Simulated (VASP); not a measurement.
# Al2Cu (Khatyrkite): pressure against volume, fitted and tested on a withheld row

System: Al2Cu (Khatyrkite), 4 Al and 2 Cu in the cell, space group I4/mcm. From the study “Al2Cu (Khatyrkite) with PBE: from relaxation to properties”.

Method: PBE; plane waves and PAW (Al, Cu) (VASP 6.6.1). Settings shared by all rows: PAW datasets (Al, Cu), PAW release PBE 64, 6×6×6 k-mesh, ENCUT 400 eV, ISMEAR 1, SIGMA 0.2 eV. The k-sampling is coarse for a metal, so the Fermi level, pressures and the shape of the cell carry errors. No search among competing phases was made, and a listed structure need not be the one stable at ambient conditions. All values are for a static lattice at zero temperature.

Each row is one run; the cell is scaled evenly and the fractional positions agree within 0.0002.

Computed values, one withheld:

```
volume (Å³/atom)  pressure (GPa)
              14            7.05
          14.298            4.37
          14.596            2.02
          14.894           -0.09
          15.192           -1.99
          15.489               ?
          15.787           -5.17
```

What pressure should the row at volume = 15.489 Å³/atom hold? Fit a suitable law to the other rows.

**Law.** The bulk modulus is B = −dP/d ln V, and it changes with volume, so the pressure is fitted as a parabola in u = ln(V/14.894). In symbols, P = c0 + c1 u + c2 u², with pressure in GPa.

**Fit.** Least squares on 6 rows gives c0 = -0.10264, c1 = -100.629 and c2 = 235.927.

```
volume (Å³/atom)          u  computed     fit  computed − fit
              14  -0.061901      7.05   7.030           0.020
          14.298  -0.040839      4.37   4.400          -0.030
          14.596  -0.020211      2.02   2.028          -0.008
          14.894          0     -0.09  -0.103           0.013
          15.192   0.019811     -1.99  -2.004           0.014
          15.787   0.058228     -5.17  -5.162          -0.008
```

At V = 14.894, where u = 0, the slope gives B = −dP/d ln V = 101 GPa. The fit crosses zero pressure at u = -0.00102, V = 14.88 Å³/atom.

Shape and fractional positions are held, so this modulus can lie above that of a cell free to relax.

**Prediction.** At volume = 15.489 Å³/atom, u = 0.039172, so the law predicts -3.682 GPa. The computed value is -3.67 GPa, 0.012 above the prediction (0.3 % of it). The row lies between fitted rows, so this is an interpolation. The miss is smaller than the rms residual of the fit, 0.017.

Wall times in the study that this comes from, which may hold more runs than are used here (VASP, SCF, PBE, Al2Cu, 6 atoms, k-mesh 6×6×6, cutoff 400 eV): 6 runs, 6.2 to 9 s each, on 4 MPI ranks of Intel Xeon 6975P-C (Granite Rapids), shared host.

[Lines on the potential files, build, host, timing and source positions are cut from VASP's logs without a mark.]

[Logs are printed without paths, hosts, clocks, repeated set-up lines and the standing remarks that a program may print on its own settings, such as how far it seeks lower states.]

[Hosts, paths, dates, database ids (printed as entryN), source tags and the programs' standing remarks are cut or masked in the printed files.]

[A measured line is paired with the nearest computed mode of its activity, which favours agreement.]

[In band tables of VASP the shares of atoms and orbitals are scaled to a sum of 1 inside the atoms' spheres.]
